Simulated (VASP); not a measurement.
# TiRh (P4/mmm) in VASP: electric field gradients with r2SCAN

Aim: the electric field gradients of TiRh with r2SCAN.

Program: VASP 6.6.1. These are calculated values, not measurements. Logs are shortened: lines on timing, memory, paths and dates and some standing lists are left out, and cuts for length are marked.

## 1. The cell of the first run

It takes space group P4/mmm (No. 123, tetragonal). The conventional cell has a = 2.988 Å, b = 2.988 Å, c = 3.350 Å, α = 90.00°, β = 90.00°, γ = 90.00°. Within 3.6 Å of Ti (site symmetry 4/mmm) lie 8 Rh at 2.70 Å and 6 Ti at 2.99 to 3.35 Å. Rh (site symmetry 4/mmm) has 8 Ti at 2.70 Å and 6 Rh at 2.99 to 3.35 Å within 3.6 Å.

## 2. Electric field gradients, r2SCAN

POSCAR

```
TiRh
1.0
    2.9880000000      0.0000000000      0.0000000000
    0.0000000000      2.9880000000      0.0000000000
    0.0000000000      0.0000000000      3.3500000000
Ti Rh
1 1
Direct
    0.5000000000      0.5000000000      0.5000000000
    0.0000000000      0.0000000000      0.0000000000
```

INCAR.step1

```
SYSTEM = TiRh
PREC     = Accurate       ! precision mode
ENCUT    = 520            ! plane-wave cutoff, eV
ISMEAR   = -1             ! smearing method
SIGMA    = 0.05           ! smearing width, eV
LREAL    = .FALSE.        ! projectors in reciprocal space
LASPH    = .TRUE.         ! aspherical terms in the spheres
NELM     = 80             ! most SCF steps
NBANDS   = 20             ! bands
GGA      = PE             ! functional
ALGO     = Normal         ! electronic algorithm
EDIFF    = 1E-4           ! SCF threshold, eV
LWAVE    = .TRUE.         ! write WAVECAR
LCHARG   = .FALSE.        ! write CHGCAR
```

INCAR.step2

```
SYSTEM = TiRh
PREC     = Accurate       ! precision mode
ENCUT    = 520            ! plane-wave cutoff, eV
EDIFF    = 1E-8           ! SCF threshold, eV
ISMEAR   = -1             ! smearing method
SIGMA    = 0.05           ! smearing width, eV
LREAL    = .FALSE.        ! projectors in reciprocal space
LASPH    = .TRUE.         ! aspherical terms in the spheres
NELM     = 80             ! most SCF steps
ALGO     = Normal         ! electronic algorithm
ISIF     = 2              ! what is computed and relaxed
LWAVE    = .FALSE.        ! write WAVECAR
LCHARG   = .FALSE.        ! write CHGCAR
METAGGA  = R2SCAN         ! meta-GGA
LMIXTAU  = .TRUE.       
LEFG     = .TRUE.       
NBANDS   = 20             ! bands
ISTART   = 1
```

KPOINTS

```
regular mesh
0
G
  10 10 9
  0 0 0
```

Potentials or basis: VASP PAW PBE potentials, release 64 (Ti_sv, Rh_pv).

The run is started by

```
$ cat potpaw_PBE.64/Ti_sv/POTCAR potpaw_PBE.64/Rh_pv/POTCAR > POTCAR
$ cp INCAR.step1 INCAR
$ mpirun -np 1 vasp_std > vasp.out
$ cp INCAR.step2 INCAR
$ mpirun -np 1 vasp_std > vasp.out
```

OUTCAR:

```text
SYSTEM = TiRh
   PREC = Accurate
   ENCUT = 520
   EDIFF = 1E-8
   ISMEAR = -1
   LREAL = .FALSE.
   LASPH = .TRUE.
   NELM = 80
   ISIF = 2
   METAGGA = R2SCAN
   ISTART = 1

 ion  position               nearest neighbor table
   1  0.500  0.500  0.500-   2 2.70   2 2.70   2 2.70   2 2.70   2 2.70   2 2.70   2 2.70   2 2.70

   2  0.000  0.000  0.000-   1 2.70   1 2.70   1 2.70   1 2.70   1 2.70   1 2.70   1 2.70   1 2.70

  LATTYP: Found a simple tetragonal cell.
 ALAT       =     2.9880000000
 C/A-ratio  =     1.1211512718

  Lattice vectors:

 A1 = (   2.9880000000,   0.0000000000,   0.0000000000)
 A2 = (   0.0000000000,   2.9880000000,   0.0000000000)
 A3 = (   0.0000000000,   0.0000000000,   3.3500000000)

Analysis of symmetry for initial positions (statically):
=====================================================================
 Subroutine PRICEL returns:
 Original cell was already a primitive cell.

 Routine SETGRP: Setting up the symmetry group for a
 simple tetragonal supercell.

 Subroutine GETGRP returns: Found 16 space group operations
 (whereof 16 operations were pure point group operations)
 out of a pool of 16 trial point group operations.

The static configuration has the point symmetry D_4h.

Analysis of symmetry for dynamics (positions and initial velocities):
=====================================================================
 Subroutine PRICEL returns:
 Original cell was already a primitive cell.

 Routine SETGRP: Setting up the symmetry group for a
 simple tetragonal supercell.

 Subroutine GETGRP returns: Found 16 space group operations
 (whereof 16 operations were pure point group operations)
 out of a pool of 16 trial point group operations.

The dynamic configuration has the point symmetry D_4h.

 Subroutine INISYM returns: Found 16 space group operations
 (whereof 16 operations are pure point group operations),
 and found     1 'primitive' translations

----------------------------------------------------------------------------------------

                                     Primitive cell

  volume of cell :      29.9093

  direct lattice vectors                    reciprocal lattice vectors
     2.988000000  0.000000000  0.000000000     0.334672021  0.000000000  0.000000000
     0.000000000  2.988000000  0.000000000     0.000000000  0.334672021  0.000000000
     0.000000000  0.000000000  3.350000000     0.000000000  0.000000000  0.298507463

  length of vectors
     2.988000000  2.988000000  3.350000000     0.334672021  0.334672021  0.298507463

  position of ions in fractional coordinates (direct lattice)
     0.500000000  0.500000000  0.500000000
     0.000000000  0.000000000  0.000000000

  ion indices of the primitive-cell ions
   primitive index   ion index
                 1           1
                 2           2

----------------------------------------------------------------------------------------

 KPOINTS: regular mesh

Automatic generation of k-mesh.
 Grid dimensions read from file:
 generate k-points for:   10   10    9

 Generating k-lattice:

  Cartesian coordinates                     Fractional coordinates (reciprocal lattice)
     0.033467202  0.000000000  0.000000000     0.100000000  0.000000000  0.000000000
     0.000000000  0.033467202  0.000000000     0.000000000  0.100000000  0.000000000
     0.000000000  0.000000000  0.033167496     0.000000000  0.000000000  0.111111111

  Length of vectors
     0.033467202  0.033467202  0.033167496

  Shift w.r.t. Gamma in fractional coordinates (k-lattice)
     0.000000000  0.000000000  0.000000000

 Subroutine IBZKPT returns following result:
 ===========================================

 Found    105 irreducible k-points:

 Following reciprocal coordinates:
            Coordinates               Weight
  0.000000  0.000000  0.000000      1.000000
  0.100000  0.000000  0.000000      4.000000
  0.200000  0.000000  0.000000      4.000000
  0.300000  0.000000  0.000000      4.000000
  0.400000  0.000000  0.000000      4.000000
  0.500000  0.000000  0.000000      2.000000
[... 16 lines left out ...]
  0.100000  0.000000  0.111111      8.000000
  0.200000  0.000000  0.111111      8.000000
 [... further k-points ...]
   k-points           NKPTS =    105   k-points in BZ     NKDIM =    105   number of bands    NBANDS=     20
   number of dos      NEDOS =    301   number of ions     NIONS =      2
   total plane-waves  NPLWV =  16128
   dimension x,y,z NGX =    24 NGY =   24 NGZ =   28
   dimension x,y,z NGXF=    48 NGYF=   48 NGZF=   56
   ions per type =               1   1
   NGX,Y,Z   is equivalent  to a cutoff of  13.35, 13.35, 13.90 a.u.
   NGXF,Y,Z  is equivalent  to a cutoff of  26.71, 26.71, 27.79 a.u.
 SYSTEM =  TiRh
   PREC   = accura    normal or accurate (medium, high low for compatibility)
   ISTART =      1    job   : 0-new  1-cont  2-samecut
   ICHARG =      0    charge: 1-file 2-atom 10-const
   ISPIN  =      1    spin polarized calculation?
   LNONCOLLINEAR =      F non collinear calculations
   LSORBIT =      F    spin-orbit coupling
   LASPH  =      T    aspherical Exc in radial PAW
   ENCUT  =  520.0 eV  38.22 Ry    6.18 a.u.   5.56  5.56  6.23*2*pi/ulx,y,z
   NELM   =     80;   NELMIN=  2; NELMDL=  0     # of ELM steps
   EDIFF  = 0.1E-07   stopping-criterion for ELM
   LREAL  =      F    real-space projection
   EDIFFG = 0.1E-06   stopping-criterion for IOM
   NSW    =      0    number of steps for IOM
   IBRION =     -1    ionic relax: 0-MD 1-quasi-New 2-CG
   NFREE  =      0    steps in history (QN), initial steepest desc. (CG)
   ISIF   =      2    stress and relaxation
   ISYM   =      2    0-nonsym 1-usesym 2-fastsym
   POTIM  = 0.5000    time-step for ionic-motion
   TEBEG  =    0.0;   TEEND  =   0.0 temperature during run
   PSTRESS=    0.0 pullay stress
   NELECT =      27.0000    total number of electrons
   NUPDOWN=      -1.0000    fix difference up-down
   EMIN   =  10.00;   EMAX   =-10.00  energy-range for DOS
   EFERMI =   0.00;   METHOD = LEGACY
   ISMEAR =    -1;   SIGMA  =   0.05  broadening in eV -4-tet -1-fermi 0-gaus
   EFERMI_NEDOS =   21; number of points for ismear=-14 and -15
   IALGO  =     38    algorithm
   IMIX   =      4    mixing-type and parameters
     AMIX     =   0.40;   BMIX     =  1.00
     AMIX_MAG =   1.60;   BMIX_MAG =  1.00
  volume/ion in A,a.u.               =      14.95       100.92
  Fermi-wavevector in a.u.,A,eV,Ry     =   1.582198  2.989920 34.060139  2.503350
  Thomas-Fermi vector in A             =   2.682157
   LORBIT       =      0    0 simple, 1 ext, 2 COOP (PROOUT), +10 PAW based schemes
   METAGGA = R2SCAN    functional components
   LHFCALC =     F    Hartree Fock is set to
   AEXX    =    0.0000 exact exchange contribution
   IVDW    =     0    specifies the selected vdW correction
   LEPSILON=     F    determine dielectric tensor
   LRPA    =     F    only Hartree local field effects (RPA)
 non-spin polarized calculation
  energy-cutoff  :      520.00
  volume of cell :       29.91
 maximum number of plane-waves:       824
 NGX is ok and might be reduce to    24
   NGX = 11   NGY = 11   NGZ = 13

 number of electron      26.9999994 magnetization

 Free energy of the ion-electron system (eV)
  ---------------------------------------------------
  ext. energy  EPLUGINS =         0.00000000
  ---------------------------------------------------
  free energy    TOTEN  =       -38.68788720 eV

  energy without entropy =      -38.66475138  energy(sigma->0) =      -38.67631929

 E-fermi :  10.7702     XC(G=0): -13.9528

 val. band max:       10.7613716737   @ k =   0.5000   0.0000   0.3333
 cond. band min:      10.7741918813   @ k =   0.2000   0.0000   0.3333
 fundamental gap:      0.0128202076
 Fermi energy:        10.7702177357

 k-point     1 :       0.0000    0.0000    0.0000
  band No.  band energies     occupation
      1     -49.1963      2.00000
      2     -37.5247      2.00000
      3     -37.4964      2.00000
      4     -37.4964      2.00000
      5     -24.3328      2.00000
      6     -24.2342      2.00000
[... 12 lines left out ...]
     19      17.4701      0.00000
     20      21.0570      0.00000
[... 507 lines left out ...]
 k-point    24 :       0.2000    0.0000    0.1111
  band No.  band energies     occupation
      1     -49.1859      2.00000
      2     -37.5453      2.00000
      3     -37.5226      2.00000
      4     -37.4909      2.00000
      5     -24.3464      2.00000
      6     -24.3334      2.00000
[... 12 lines left out ...]
     19      18.1981      0.00000
     20      19.3396      0.00000

 [... further k-points ...]

------------------------ aborting loop because EDIFF is reached ----------------------------------------

  FORCE on cell =-STRESS in cart. coord.  units (eV):
  Direction    XX          YY          ZZ          XY          YZ          ZX
  --------------------------------------------------------------------------------------
  -------------------------------------------------------------------------------------
  Total       -0.5363446     -0.5363446     -0.2328385      0.0000000      0.0000000      0.0000000
  in kB      -28.7308537    -28.7308537    -12.4726707      0.0000000      0.0000000      0.0000000
  external PRESSURE =     -23.3114594 kB  Pullay stress =       0.0000000 kB

 VOLUME and BASIS-vectors are now :
 -----------------------------------------------------------------------------
  energy-cutoff  :      520.00
  volume of cell :       29.91
      direct lattice vectors                 reciprocal lattice vectors
     2.988000000  0.000000000  0.000000000     0.334672021  0.000000000  0.000000000
     0.000000000  2.988000000  0.000000000     0.000000000  0.334672021  0.000000000
     0.000000000  0.000000000  3.350000000     0.000000000  0.000000000  0.298507463

 POSITION                                       TOTAL-FORCE (eV/Angst)
 -----------------------------------------------------------------------------------
      1.49400      1.49400      1.67500         0.000000      0.000000      0.000000
      0.00000      0.00000      0.00000         0.000000      0.000000      0.000000
 -----------------------------------------------------------------------------------
    total drift:                                0.000000      0.000000     -0.000000

  FREE ENERGIE OF THE ION-ELECTRON SYSTEM (eV)
  ---------------------------------------------------
  free  energy   TOTEN  =       -38.6878871987 eV

  energy  without entropy=      -38.6647513773  energy(sigma->0) =      -38.67631929

 Electric field gradients (V/A^2)
---------------------------------------------------------------------
 ion       V_xx      V_yy      V_zz      V_xy      V_xz      V_yz
---------------------------------------------------------------------
   1       1.753     1.753    -3.506    -0.000     0.000     0.000
   2     -14.126   -14.126    28.253    -0.000    -0.000     0.000
---------------------------------------------------------------------

 Electric field gradients after diagonalization (V/A^2)
 (convention: |V_zz| > |V_xx| > |V_yy|)
----------------------------------------------------------------------
 ion       V_xx      V_yy      V_zz     asymmetry (V_yy - V_xx)/ V_zz
----------------------------------------------------------------------
   1       1.753     1.753    -3.506       0.000
   2     -14.126   -14.126    28.253       0.000
----------------------------------------------------------------------

           NMR quadrupolar parameters

 Cq : quadrupolar parameter    Cq=e*Q*V_zz/h
 eta: asymmetry parameters     (V_yy - V_xx)/ V_zz
 Q  : nuclear electric quadrupole moment in mb (millibarn)
----------------------------------------------------------------------
 ion       Cq(MHz)       eta       Q (mb)
----------------------------------------------------------------------
   1      -0.008       0.000       1.000
   2       0.068       0.000       1.000
----------------------------------------------------------------------
```

Run time: 5.5 min. Hardware: 1 thread of Intel Xeon 8259CL, shared host; peak memory 0.2 GiB.

What came out:

| Quantity | Value |
| --- | --- |
| Free energy | -38.6879 eV |
| Pressure | -2.3 GPa |
| Band gap on the k mesh | zero (an odd number of electrons rules out a gap without spin polarisation) |
| Largest electric field gradient by atom | Ti -3.5; Rh +28.3 V/Å² |

Electric field gradients, principal values (V/Å²):
| atom | least | middle | greatest (by size) |
| --- | --- | --- | --- |
| 1 Ti | 1.753 | 1.753 | -3.506 |
| 2 Rh | -14.126 | -14.126 | 28.253 |

Caveat: without QUAD_EFG the Cq values of the log hold for a quadrupole moment of 1 mb, not for the nuclei; the PAW data sets were made with another functional, which shifts forces and pressure a little.
